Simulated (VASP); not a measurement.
# SnCl (P3m1) in VASP: single point with PBE

Aim: the single point of SnCl with PBE.

Everything below comes from runs of VASP 6.6.1. Logs are shortened: lines on timing, memory, paths and dates and some standing lists are left out, and cuts for length are marked.

### 1 The cell of the first run

Symmetry: P3m1, No. 156, trigonal system. Conventional cell: a = 3.595 Å, b = 3.595 Å, c = 10.492 Å, α = 90.00°, β = 90.00°, γ = 120.00°. Within 2.9 Å of Sn (site symmetry 3m) lie 1 Cl at 2.22 Å. Sn (site symmetry 3m) has 4 Cl at 2.86 to 3.67 Å and 6 Sn at 3.59 Å within 3.8 Å. Cl (site symmetry 3m) has 1 Sn at 2.22 Å within 2.9 Å. Within 3.8 Å of Cl (site symmetry 3m) lie 4 Sn at 2.86 to 3.15 Å and 6 Cl at 3.59 Å.

### 2 Single point, PBE (strained and its atoms moved)

Contents of INCAR:

```
SYSTEM = SnCl
ALGO = Normal
EDIFF = 1E-7
ENCUT = 520
GGA = PE
ISIF = 2
ISMEAR = 0
LASPH = .TRUE.
LCHARG = .TRUE.
LELF = .TRUE.
LREAL = .FALSE.
LVHAR = .TRUE.
LWAVE = .FALSE.
NBANDS = 29
NELM = 100
PREC = Accurate
SIGMA = 0.1
```

Contents of KPOINTS:

```
k-points
0
G
  12 12 4
  0 0 0
```

Contents of POSCAR:

```
SnCl
1.0
    3.5946025958      0.0000000000      0.0000000000
   -1.7973012979      3.1130171645      0.0000000000
    0.0000000000      0.0000000000     10.4923684348
Sn Cl
2 2
Direct
    0.3333333300      0.6666666700      0.3091294423
    0.6666666700      0.3333333300      0.8082923780
    0.3333333300      0.6666666700      0.0972090075
    0.6666666700      0.3333333300      0.5353711722
```

Potentials or basis: VASP PAW PBE potentials, release 64 (Sn_d, Cl).

Launch:

```bash
$ cat potpaw_PBE.64/Sn_d/POTCAR potpaw_PBE.64/Cl/POTCAR > POTCAR
$ mpirun -np 1 vasp_std > vasp.out
```

OUTCAR:

```text
SYSTEM = SnCl
   EDIFF = 1E-7
   ENCUT = 520
   GGA = PE
   ISIF = 2
   ISMEAR = 0
   LASPH = .TRUE.
   LREAL = .FALSE.
   NELM = 100
   PREC = Accurate

 ion  position               nearest neighbor table
   1  0.333  0.667  0.309-   3 2.22   4 3.15   4 3.15   4 3.15
   2  0.667  0.333  0.808-   4 2.86
   3  0.333  0.667  0.097-   1 2.22
   4  0.667  0.333  0.535-   2 2.86   1 3.15   1 3.15   1 3.15

  LATTYP: Found a hexagonal cell.
 ALAT       =     3.5946025958
 C/A-ratio  =     2.9189230673

  Lattice vectors:

 A1 = (   3.5946025958,   0.0000000000,   0.0000000000)
 A2 = (  -1.7973012979,   3.1130171645,   0.0000000000)
 A3 = (   0.0000000000,   0.0000000000,  10.4923684348)

Analysis of symmetry for initial positions (statically):
=====================================================================
 Subroutine PRICEL returns:
 Original cell was already a primitive cell.

 Routine SETGRP: Setting up the symmetry group for a
 hexagonal supercell.

 Subroutine GETGRP returns: Found  6 space group operations
 (whereof  6 operations were pure point group operations)
 out of a pool of 24 trial point group operations.

The static configuration has the point symmetry C_3v.

Analysis of symmetry for dynamics (positions and initial velocities):
=====================================================================
 Subroutine PRICEL returns:
 Original cell was already a primitive cell.

 Routine SETGRP: Setting up the symmetry group for a
 hexagonal supercell.

 Subroutine GETGRP returns: Found  6 space group operations
 (whereof  6 operations were pure point group operations)
 out of a pool of 24 trial point group operations.

The dynamic configuration has the point symmetry C_3v.

 Subroutine INISYM returns: Found  6 space group operations
 (whereof  6 operations are pure point group operations),
 and found     1 'primitive' translations

----------------------------------------------------------------------------------------

                                     Primitive cell

  volume of cell :     117.4102

  direct lattice vectors                    reciprocal lattice vectors
     3.594602596  0.000000000  0.000000000     0.278194869  0.160615883  0.000000000
    -1.797301298  3.113017164  0.000000000     0.000000000  0.321231766  0.000000000
     0.000000000  0.000000000 10.492368435     0.000000000  0.000000000  0.095307366

  length of vectors
     3.594602596  3.594602596 10.492368435     0.321231766  0.321231766  0.095307366

  position of ions in fractional coordinates (direct lattice)
     0.333333330  0.666666670  0.309129442
     0.666666670  0.333333330  0.808292378
     0.333333330  0.666666670  0.097209007
     0.666666670  0.333333330  0.535371172

  ion indices of the primitive-cell ions
   primitive index   ion index
                 1           1
                 2           2
                 3           3
                 4           4

----------------------------------------------------------------------------------------

 KPOINTS: k-points

Automatic generation of k-mesh.
 Grid dimensions read from file:
 generate k-points for:   12   12    4

 Generating k-lattice:

  Cartesian coordinates                     Fractional coordinates (reciprocal lattice)
     0.023182906  0.013384657  0.000000000     0.083333333 -0.000000000  0.000000000
     0.000000000  0.026769314  0.000000000     0.000000000  0.083333333  0.000000000
     0.000000000  0.000000000  0.023826842     0.000000000  0.000000000  0.250000000

  Length of vectors
     0.026769314  0.026769314  0.023826842

  Shift w.r.t. Gamma in fractional coordinates (k-lattice)
     0.000000000  0.000000000  0.000000000

 Subroutine IBZKPT returns following result:
 ===========================================

 Found     69 irreducible k-points:

 Following reciprocal coordinates:
            Coordinates               Weight
  0.000000  0.000000  0.000000      1.000000
  0.083333  0.000000  0.000000      6.000000
  0.166667 -0.000000  0.000000      6.000000
  0.250000 -0.000000  0.000000      6.000000
  0.333333 -0.000000  0.000000      6.000000
  0.416667 -0.000000  0.000000      6.000000
[... 16 lines left out ...]
  0.166667 -0.000000  0.250000      6.000000
  0.000000  0.166667  0.250000      6.000000
 [... further k-points ...]
   k-points           NKPTS =     69   k-points in BZ     NKDIM =     69   number of bands    NBANDS=     29
   number of dos      NEDOS =    301   number of ions     NIONS =      4
   total plane-waves  NPLWV =  62720
   dimension x,y,z NGX =    28 NGY =   28 NGZ =   80
   dimension x,y,z NGXF=    56 NGYF=   56 NGZF=  160
   ions per type =               2   2
   NGX,Y,Z   is equivalent  to a cutoff of  12.95, 12.95, 12.68 a.u.
   NGXF,Y,Z  is equivalent  to a cutoff of  25.90, 25.90, 25.35 a.u.
 SYSTEM =  SnCl
   PREC   = accura    normal or accurate (medium, high low for compatibility)
   ISTART =      0    job   : 0-new  1-cont  2-samecut
   ICHARG =      2    charge: 1-file 2-atom 10-const
   ISPIN  =      1    spin polarized calculation?
   LNONCOLLINEAR =      F non collinear calculations
   LSORBIT =      F    spin-orbit coupling
   LASPH  =      T    aspherical Exc in radial PAW
   ENCUT  =  520.0 eV  38.22 Ry    6.18 a.u.   6.68  6.68 19.51*2*pi/ulx,y,z
   NELM   =    100;   NELMIN=  2; NELMDL= -5     # of ELM steps
   EDIFF  = 0.1E-06   stopping-criterion for ELM
   LREAL  =      F    real-space projection
   EDIFFG = 0.1E-05   stopping-criterion for IOM
   NSW    =      0    number of steps for IOM
   IBRION =     -1    ionic relax: 0-MD 1-quasi-New 2-CG
   NFREE  =      0    steps in history (QN), initial steepest desc. (CG)
   ISIF   =      2    stress and relaxation
   ISYM   =      2    0-nonsym 1-usesym 2-fastsym
   POTIM  = 0.5000    time-step for ionic-motion
   TEBEG  =    0.0;   TEEND  =   0.0 temperature during run
   PSTRESS=    0.0 pullay stress
   NELECT =      42.0000    total number of electrons
   NUPDOWN=      -1.0000    fix difference up-down
   EMIN   =  10.00;   EMAX   =-10.00  energy-range for DOS
   EFERMI =   0.00;   METHOD = LEGACY
   ISMEAR =     0;   SIGMA  =   0.10  broadening in eV -4-tet -1-fermi 0-gaus
   EFERMI_NEDOS =   21; number of points for ismear=-14 and -15
   IALGO  =     38    algorithm
   IMIX   =      4    mixing-type and parameters
     AMIX     =   0.40;   BMIX     =  1.00
     AMIX_MAG =   1.60;   BMIX_MAG =  1.00
  volume/ion in A,a.u.               =      29.35       198.08
  Fermi-wavevector in a.u.,A,eV,Ry     =   1.162133  2.196114 18.375401  1.350554
  Thomas-Fermi vector in A             =   2.298698
   LORBIT       =      0    0 simple, 1 ext, 2 COOP (PROOUT), +10 PAW based schemes
   GGA     = PE    functional components
   LHFCALC =     F    Hartree Fock is set to
   AEXX    =    0.0000 exact exchange contribution
   IVDW    =     0    specifies the selected vdW correction
   LEPSILON=     F    determine dielectric tensor
   LRPA    =     F    only Hartree local field effects (RPA)
 non-spin polarized calculation
 Gauss-broadening in eV      SIGMA  =   0.10
  energy-cutoff  :      520.00
  volume of cell :      117.41
 maximum number of plane-waves:      3201
 NGX is ok and might be reduce to    28
   NGX = 13   NGY = 13   NGZ = 39

 number of electron      42.0000006 magnetization

 Free energy of the ion-electron system (eV)
  ---------------------------------------------------
  ext. energy  EPLUGINS =         0.00000000
  ---------------------------------------------------
  free energy    TOTEN  =       -12.66460520 eV

  energy without entropy =      -12.65704975  energy(sigma->0) =      -12.66082747

 E-fermi :   3.9206     XC(G=0):  -8.8892

 val. band max:        3.9098862374   @ k =   0.3333   0.3333   0.5000
 cond. band min:       3.9462171922   @ k =   0.2500   0.2500   0.0000
 fundamental gap:      0.0363309548
 Fermi energy:         3.9206306417

 k-point     1 :       0.0000    0.0000    0.0000
  band No.  band energies     occupation
      1     -17.7608      2.00000
      2     -17.6927      2.00000
      3     -17.6927      2.00000
      4     -17.6744      2.00000
      5     -17.6744      2.00000
      6     -17.6342      2.00000
[... 21 lines left out ...]
     28      11.7077      0.00000
     29      13.5182      0.00000

 k-point     2 :       0.0833    0.0000    0.0000
  band No.  band energies     occupation
      1     -17.7580      2.00000
      2     -17.6949      2.00000
      3     -17.6933      2.00000
      4     -17.6748      2.00000
      5     -17.6695      2.00000
      6     -17.6316      2.00000
[... 21 lines left out ...]
     28      11.9465      0.00000
     29      12.9846      0.00000

 k-point     3 :       0.1667   -0.0000    0.0000
  band No.  band energies     occupation
      1     -17.7512      2.00000
      2     -17.7007      2.00000
      3     -17.6947      2.00000
      4     -17.6753      2.00000
      5     -17.6562      2.00000
      6     -17.6248      2.00000
[... 21 lines left out ...]
     28      11.9173      0.00000
     29      12.4379      0.00000

 k-point     4 :       0.2500   -0.0000    0.0000
  band No.  band energies     occupation
      1     -17.7437      2.00000
      2     -17.7087      2.00000
      3     -17.6966      2.00000
      4     -17.6743      2.00000
      5     -17.6380      2.00000
      6     -17.6160      2.00000
[... 597 lines left out ...]
     28      11.9692      0.00000
     29      13.1072      0.00000

 k-point    23 :       0.1667   -0.0000    0.2500
  band No.  band energies     occupation
      1     -17.7511      2.00000
      2     -17.7008      2.00000
      3     -17.6947      2.00000
      4     -17.6753      2.00000
      5     -17.6562      2.00000
      6     -17.6248      2.00000
[... 21 lines left out ...]
     28      11.8996      0.00000
     29      12.1690      0.00000

 k-point    24 :       0.0000    0.1667    0.2500
  band No.  band energies     occupation
      1     -17.7511      2.00000
      2     -17.7008      2.00000
      3     -17.6947      2.00000
      4     -17.6753      2.00000
      5     -17.6562      2.00000
      6     -17.6248      2.00000
[... 21 lines left out ...]
     28      11.9657      0.00000
     29      12.7301      0.00000

 [... further k-points ...]

------------------------ aborting loop because EDIFF is reached ----------------------------------------

  FORCE on cell =-STRESS in cart. coord.  units (eV):
  Direction    XX          YY          ZZ          XY          YZ          ZX
  --------------------------------------------------------------------------------------
  -------------------------------------------------------------------------------------
  Total       -0.7174861     -0.7174861      4.9256120     -0.0000000      0.0000000      0.0000000
  in kB       -9.7907998     -9.7907998     67.2147900     -0.0000000      0.0000000      0.0000000
  external PRESSURE =      15.8777302 kB  Pullay stress =       0.0000000 kB

 VOLUME and BASIS-vectors are now :
 -----------------------------------------------------------------------------
  energy-cutoff  :      520.00
  volume of cell :      117.41
      direct lattice vectors                 reciprocal lattice vectors
     3.594602596  0.000000000  0.000000000     0.278194869  0.160615883  0.000000000
    -1.797301298  3.113017164  0.000000000     0.000000000  0.321231766  0.000000000
     0.000000000  0.000000000 10.492368435     0.000000000  0.000000000  0.095307366

 POSITION                                       TOTAL-FORCE (eV/Angst)
 -----------------------------------------------------------------------------------
     -0.00000      2.07534      3.24350         0.000000      0.000000      3.546629
      1.79730      1.03767      8.48090        -0.000000      0.000000     -1.010157
     -0.00000      2.07534      1.01995        -0.000000      0.000000     -3.783786
      1.79730      1.03767      5.61731         0.000000     -0.000000      1.247315
 -----------------------------------------------------------------------------------
    total drift:                                0.000002     -0.000001      0.000117

  FREE ENERGIE OF THE ION-ELECTRON SYSTEM (eV)
  ---------------------------------------------------
  free  energy   TOTEN  =       -12.6646051953 eV

  energy  without entropy=      -12.6570497520  energy(sigma->0) =      -12.66082747
```

Run time: 4.3 min. Hardware: 1 thread of Intel Xeon Platinum 8259CL at 2.50GHz (Skylake/Cascade Lake), shared host; peak memory 0.36 GiB.

Results:

```
Free energy            : -12.6646 eV
Pressure               : 1.6 GPa
Largest force          : 3.784 eV/Å
Band gap on the k mesh : zero (bands 21 and 22 overlap by 2.52 eV)
```

Forces on the atoms (eV/Å):
```
Sn   0.000  0.000  3.547
Sn   0.000  0.000 -1.010
Cl   0.000  0.000 -3.784
Cl   0.000  0.000  1.247
```

Stress tensor (GPa, compression positive):
```
-0.98  0.00  0.00
 0.00 -0.98  0.00
 0.00  0.00  6.72
```

Levels at points of the mesh, in eV from the Fermi level:
```csv
k point,band 17,band 18,band 19,band 20,band 21,band 22,band 23,band 24,band 25,band 26
"(0.00, 0.00, 0.00)",-2.40,-1.81,-1.19,-1.19,0.60,4.41,5.62,5.62,5.97,5.97
"(0.50, 0.00, 0.00)",-3.11,-2.90,-2.11,-1.71,-1.53,-0.85,2.93,3.24,3.94,5.16
"(0.00, 0.00, 0.50)",-2.40,-2.40,-1.19,-1.19,1.55,3.76,5.74,5.74,5.83,5.83
"(0.50, 0.00, 0.50)",-3.36,-2.90,-2.55,-1.72,-1.18,-0.58,2.72,3.40,3.75,4.65
```

Caveat: the cell differs from its parent crystal (strained and its atoms moved); the stress differs along the axes, from -1 to 7 GPa; spin-orbit coupling is left out, which moves the levels of the heavy elements; forces of over 1 eV/Å act on the atoms, so gaps and moduli don't describe the material at rest.

The gap in the log of VASP goes by the Fermi energy; the results here count the filled bands.